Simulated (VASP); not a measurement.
# K2TiF6 (P-3m1): formation energy of a point defect, part 3 of 7

Aim: the formation energy and local structure of a point defect in K2TiF6 (P-3m1). The start is a computed cell from the Materials Project.

VASP 6.6.1, plane waves and PAW; the level of theory is named at each step.

So far. Step 2 (Relaxing the host crystal): The run ended after 5 ionic steps, 0.020 eV below its first step, once forces and stress met EDIFFG = -0.03. The relaxed cell has a = 5.751, c = 4.653 Å (conventional setting).

**3. Screening in the host (continued)**

Level of this step: PBEsol, no spin polarisation; plane waves and PAW (K_pv, Ti, F) (VASP).

OUTCAR, selected parts (step 3):

```text
  LATTYP: Found a hexagonal cell.
 ALAT       =     5.7510725031
 C/A-ratio  =     0.8090822185

The static configuration has the point symmetry D_3d.

 Found     19 irreducible k-points:

   k-points           NKPTS =     19   k-points in BZ     NKDIM =     19   number of bands    NBANDS=     39

   dimension x,y,z NGX =    40 NGY =   40 NGZ =   30
   dimension x,y,z NGXF=    80 NGYF=   80 NGZF=   60

   ENCUT  =  400.0 eV  29.40 Ry    5.42 a.u.   9.38  9.38  7.59*2*pi/ulx,y,z

   NELECT =      60.0000    total number of electrons

  Total       -6.8724656     -6.8724655     -6.8378835      0.0000000      0.0000000     -0.0000000
  in kB      -82.6139416    -82.6139403    -82.1982299      0.0000000      0.0000000     -0.0000000
  external PRESSURE =     -82.4753706 kB  Pullay stress =       0.0000000 kB

  energy-cutoff  :      400.00
  volume of cell :      133.28
      direct lattice vectors                 reciprocal lattice vectors
     5.751072503  0.000000000  0.000000000     0.173880611  0.100390018  0.000000000
    -2.875536252  4.980574848  0.000000000     0.000000000  0.200780037  0.000000000
     0.000000000  0.000000000  4.653090499     0.000000000  0.000000000  0.214910929

 POSITION                                       TOTAL-FORCE (eV/Angst)
 -----------------------------------------------------------------------------------
     -0.00000      3.32038      3.25712        -0.000000      0.000000      0.013987
      2.87554      1.66019      1.39598         0.000000      0.000000     -0.013987
      0.00000      0.00000      0.00000         0.000000      0.000000      0.000000
      1.35511      0.78237      3.60316         0.010964      0.006330     -0.016610
      4.39596      0.78237      3.60316        -0.010964      0.006330     -0.016610
      2.87554      3.41583      3.60316         0.000000     -0.012660     -0.016610
     -0.00000      1.56475      1.04993        -0.000000      0.012660      0.016610
      1.52042      4.19820      1.04993        -0.010964     -0.006330      0.016610
     -1.52042      4.19820      1.04993         0.010964     -0.006330      0.016610
 -----------------------------------------------------------------------------------
    total drift:                                0.000000     -0.000000      0.000000

 MACROSCOPIC STATIC DIELECTRIC TENSOR (including local field effects in DFT)
 ------------------------------------------------------
           2.352397    -0.000000     0.000000
          -0.000000     2.352397    -0.000000
           0.000000     0.000000     2.295876
 ------------------------------------------------------

 PIEZOELECTRIC TENSOR (including local field effects)  for field in x, y, z        (C/m^2)
          XX          YY          ZZ          XY          YZ          ZX
  --------------------------------------------------------------------------------
  x     0.00000     0.00000     0.00000     0.00000     0.00000     0.00000
  y     0.00000     0.00000     0.00000     0.00000     0.00000     0.00000
  z     0.00000     0.00000     0.00000     0.00000     0.00000     0.00000

 BORN EFFECTIVE CHARGES (including local field effects) (in |e|, cummulative output)
 ---------------------------------------------------------------------------------
 ion    1
    1     1.27664    -0.00000    -0.00000
    2    -0.00000     1.27664     0.00000
    3     0.00000     0.00000     1.21330
 ion    2
    1     1.27664    -0.00000    -0.00000
    2    -0.00000     1.27664     0.00000
    3     0.00000     0.00000     1.21330
 ion    3
    1     4.19808    -0.00000    -0.00000
    2    -0.00000     4.19808     0.00000
    3    -0.00000    -0.00000     4.03394
 ion    4
    1    -1.33152    -0.35732     0.48886
    2    -0.35732    -0.91893     0.28224
    3     0.50559     0.29190    -1.07676
 ion    5
    1    -1.33152     0.35732    -0.48886
    2     0.35732    -0.91893     0.28224
    3    -0.50559     0.29190    -1.07676
 ion    6
    1    -0.71263     0.00000     0.00000
    2     0.00000    -1.53782    -0.56449
    3     0.00000    -0.58380    -1.07676
 ion    7
    1    -0.71263     0.00000     0.00000
    2     0.00000    -1.53782    -0.56449
    3     0.00000    -0.58380    -1.07676
 ion    8
    1    -1.33152    -0.35732     0.48886
    2    -0.35732    -0.91893     0.28224
    3     0.50559     0.29190    -1.07676
 ion    9
    1    -1.33152     0.35732    -0.48886
    2     0.35732    -0.91893     0.28224
    3    -0.50559     0.29190    -1.07676

 Eigenvectors and eigenvalues of the dynamical matrix
 ----------------------------------------------------

   1 f  =   18.192311 THz   114.305662 2PiTHz  606.830178 cm-1    75.237319 meV
             X         Y         Z           dx          dy          dz
     -0.000000  3.320383  3.257115     0.000000   -0.000000   -0.004814
      2.875536  1.660192  1.395975    -0.000000    0.000000    0.004814
      0.000000  0.000000  0.000000    -0.000000    0.000000    0.000000
      1.355112  0.782374  3.603164     0.288790    0.166733   -0.235498
      4.395961  0.782374  3.603164    -0.288790    0.166733   -0.235498
      2.875536  3.415827  3.603164     0.000000   -0.333466   -0.235498
     -0.000000  1.564748  1.049926    -0.000000    0.333466    0.235498
      1.520425  4.198201  1.049926    -0.288790   -0.166733    0.235498
[...]
1.520425  4.198201  1.049926    -0.232200   -0.134061    0.165829
     -1.520425  4.198201  1.049926     0.232200   -0.134061    0.165829

   5 f  =   14.135907 THz    88.818526 2PiTHz  471.523118 cm-1    58.461389 meV
             X         Y         Z           dx          dy          dz
     -0.000000  3.320383  3.257115    -0.015298    0.000010   -0.000000
      2.875536  1.660192  1.395975     0.015298   -0.000010    0.000000
      0.000000  0.000000  0.000000    -0.000000   -0.000000    0.000000
      1.355112  0.782374  3.603164     0.349791    0.210665   -0.287838
      4.395961  0.782374  3.603164     0.350062   -0.210802    0.288052
      2.875536  3.415827  3.603164    -0.015074   -0.000303   -0.000214
     -0.000000  1.564748  1.049926     0.015074    0.000303    0.000214
      1.520425  4.198201  1.049926    -0.349791   -0.210665    0.287838
     -1.520425  4.198201  1.049926    -0.350062    0.210802   -0.288052

   6 f  =   14.135907 THz    88.818526 2PiTHz  471.523117 cm-1    58.461389 meV
             X         Y         Z           dx          dy          dz
     -0.000000  3.320383  3.257115     0.000010    0.015298   -0.000000
      2.875536  1.660192  1.395975    -0.000010   -0.015298    0.000000
      0.000000  0.000000  0.000000     0.000000    0.000000    0.000000
      1.355112  0.782374  3.603164    -0.210958   -0.106728    0.166430
      4.395961  0.782374  3.603164     0.210508   -0.106457    0.166060
      2.875536  3.415827  3.603164     0.000010   -0.471593   -0.332490
     -0.000000  1.564748  1.049926    -0.000010    0.471593    0.332490
      1.520425  4.198201  1.049926     0.210958    0.106728   -0.166430
     -1.520425  4.198201  1.049926    -0.210508    0.106457   -0.166060

   7 f  =    8.403045 THz    52.797888 2PiTHz  280.295408 cm-1    34.752186 meV
             X         Y         Z           dx          dy          dz
     -0.000000  3.320383  3.257115    -0.000000    0.000000    0.016840
      2.875536  1.660192  1.395975     0.000000   -0.000000   -0.016840
      0.000000  0.000000  0.000000    -0.000000    0.000000    0.000000
      1.355112  0.782374  3.603164    -0.203847   -0.117691   -0.333418
      4.395961  0.782374  3.603164     0.203847   -0.117691   -0.333418
      2.875536  3.415827  3.603164    -0.000000    0.235382   -0.333418
     -0.000000  1.564748  1.049926     0.000000   -0.235382    0.333418
      1.520425  4.198201  1.049926     0.203847    0.117691    0.333418
     -1.520425  4.198201  1.049926    -0.203847    0.117691    0.333418

   8 f  =    8.365555 THz    52.562330 2PiTHz  279.044864 cm-1    34.597138 meV
             X         Y         Z           dx          dy          dz
     -0.000000  3.320383  3.257115     0.068531   -0.000044    0.000000
      2.875536  1.660192  1.395975     0.068531   -0.000044    0.000000
      0.000000  0.000000  0.000000    -0.533779    0.000343   -0.000000
      1.355112  0.782374  3.603164    -0.005296   -0.195439    0.287744
      4.395961  0.782374  3.603164    -0.005547    0.195157   -0.287958
      2.875536  3.415827  3.603164     0.332845    0.000076    0.000214
     -0.000000  1.564748  1.049926     0.332845    0.000076    0.000214
      1.520425  4.198201  1.049926    -0.005296   -0.195439    0.287744
     -1.520425  4.198201  1.049926    -0.005547    0.195157   -0.287958

   9 f  =    8.365555 THz    52.562329 2PiTHz  279.044863 cm-1    34.597138 meV
             X         Y         Z           dx          dy          dz
     -0.000000  3.320383  3.257115     0.000044    0.068531   -0.000000
      2.875536  1.660192  1.395975     0.000044    0.068531   -0.000000
      0.000000  0.000000  0.000000    -0.000343   -0.533779    0.000000
      1.355112  0.782374  3.603164    -0.195301    0.219964    0.166376
      4.395961  0.782374  3.603164     0.195294    0.220215    0.166006
      2.875536  3.415827  3.603164     0.000214   -0.118177   -0.332382
     -0.000000  1.564748  1.049926     0.000214   -0.118177   -0.332382
      1.520425  4.198201  1.049926    -0.195301    0.219964    0.166376
     -1.520425  4.198201  1.049926     0.195294    0.220215    0.166006

  10 f  =    8.195605 THz    51.494504 2PiTHz  273.375950 cm-1    33.894283 meV
             X         Y         Z           dx          dy          dz
     -0.000000  3.320383  3.257115    -0.023897    0.000015   -0.000000
      2.875536  1.660192  1.395975     0.023897   -0.000015    0.000000
      0.000000  0.000000  0.000000     0.000000   -0.000000    0.000000
      1.355112  0.782374  3.603164    -0.023666    0.283246    0.192601
      4.395961  0.782374  3.603164    -0.023302   -0.282796   -0.192744
      2.875536  3.415827  3.603164    -0.513691   -0.000090    0.000143
    [... 205 further lines ...]
      1.520425  4.198201  1.049926     0.001082    0.000624    0.288085
     -1.520425  4.198201  1.049926    -0.001082    0.000624    0.288085

 MACROSCOPIC STATIC DIELECTRIC TENSOR IONIC CONTRIBUTION
 ------------------------------------------------------
           5.928715    -0.000000    -0.000000
          -0.000000     5.928714    -0.000000
          -0.000000    -0.000000     6.734037
 ------------------------------------------------------

 ELASTIC MODULI CONTR FROM IONIC RELAXATION (kBar)
 Direction    XX          YY          ZZ          XY          YZ          ZX
 --------------------------------------------------------------------------------
 XX        -854.3216   -347.9195   -504.5059      0.0000    176.9447     -0.0000
 YY        -347.9195   -854.3216   -504.5059      0.0000   -176.9447      0.0000
 ZZ        -504.5059   -504.5059   -651.9085      0.0000     -0.0000     -0.0000
 XY           0.0000      0.0000      0.0000   -253.2827      0.0000    177.7334
 YZ         176.9447   -176.9447     -0.0000      0.0000   -537.5521      0.0000
 ZX          -0.0000      0.0000     -0.0000    177.7334      0.0000   -535.5985
 --------------------------------------------------------------------------------

 PIEZOELECTRIC TENSOR IONIC CONTR  for field in x, y, z        (C/m^2)
          XX          YY          ZZ          XY          YZ          ZX
  --------------------------------------------------------------------------------
  x    -0.00000    -0.00000    -0.00000     0.00000     0.00000    -0.00000
  y     0.00000    -0.00000     0.00000    -0.00000     0.00000     0.00000
  z    -0.00000     0.00000     0.00000     0.00000     0.00000     0.00000

[... 1 part as in an earlier step ...]

[... 3 further parts left out ...]
```

Energies printed during the response cycles are not total energies of the cell.

Numbers from this step:

```yaml
pressure_of_the_cell: -8.248 GPa
largest_force_of_the_cell: 0.02088 eV/Å
fermi_energy: -3.999 eV
gap_on_the_k_mesh: 4.671 eV
least_direct_gap_on_the_k_mesh: 4.675 eV
```

Electronic dielectric tensor with local fields:

```
2.35 0.00 0.00
0.00 2.35 0.00
0.00 0.00 2.30
```

Ionic part of the static dielectric tensor:

```
5.93 0.00 0.00
0.00 5.93 0.00
0.00 0.00 6.73
```

Born effective charge (e), principal values of the symmetric part by kind of site:

| atom | atoms with these values | low | middle | high | mean |
| --- | --- | --- | --- | --- | --- |
| K1 | 2 | 1.21 | 1.28 | 1.28 | 1.26 |
| Ti3 | 1 | 4.03 | 4.20 | 4.20 | 4.14 |
| F4 | 6 | -1.93 | -0.71 | -0.69 | -1.11 |

In full for Ti3:

```
4.20 0.00 0.00
0.00 4.20 0.00
0.00 0.00 4.03
```

Lines of the infrared spectrum (strongest = 100):

| position (cm⁻¹) | lines merged | squared mode dipole, relative |
| --- | --- | --- |
| 40 | 1 | 0.0 |
| 64 | 2 | 0.0 |
| 92 | 1 | 8.7 |
| 98 | 1 | 0.0 |
| 113 | 2 | 23 |
| 123 | 2 | 0.0 |
| 160 | 2 | 0.1 |
| 168 | 1 | 0.0 |
| 244 | 1 | 4.8 |
| 273 | 2 | 0.0 |
| 279 | 2 | 5.7 |
| 280 | 1 | 0.0 |
| 472 | 2 | 0.0 |
| 587 | 1 | 47 |
| 604 | 2 | 100 |
| 607 | 1 | 0.0 |

The electrons screen with a mean of 2.33 and the ions add 6.20; the sum enters the correction.

Wall times in the study that this comes from, which may hold more runs than are used here (VASP, PBEsol), all on 4 MPI ranks of AMD EPYC 7R43 (Zen 3), shared host:

| run | formula | atoms | charge | k-mesh | cutoff | wall time |
| --- | --- | --- | --- | --- | --- | --- |
| cell relaxation | K2TiF6 | 9 | 0 | 3×3×4 | 520 eV | 39 s |
| DFPT phonons and dielectric response | K2TiF6 | 9 | 0 | 5×5×5 | 400 eV | 12 min |
| SCF | K2TiF6 | 54 | 0 | 2×2×1 | 400 eV | 65 s |
| cell relaxation | K | 1 | 0 | 7×7×7 | 400 eV | 2.8 s |
| relaxation of atoms | K13Ti5F36 | 54 | -1 | 2×2×1 | 400 eV | 38 min |

(Part 3 of 7 ends here.)

[Lines on the potential files, build, host, timing and source positions are cut from VASP's logs without a mark.]

[Logs are printed without paths, hosts, clocks, repeated set-up lines and the standing remarks that a program may print on its own settings, such as how far it seeks lower states.]

[Hosts, paths, dates, database ids (printed as entryN), source tags and the programs' standing remarks are cut or masked in the printed files.]

[In band tables of VASP the shares of atoms and orbitals are scaled to a sum of 1 inside the atoms' spheres.]

[Runs that stopped without an error message from VASP are left out.]
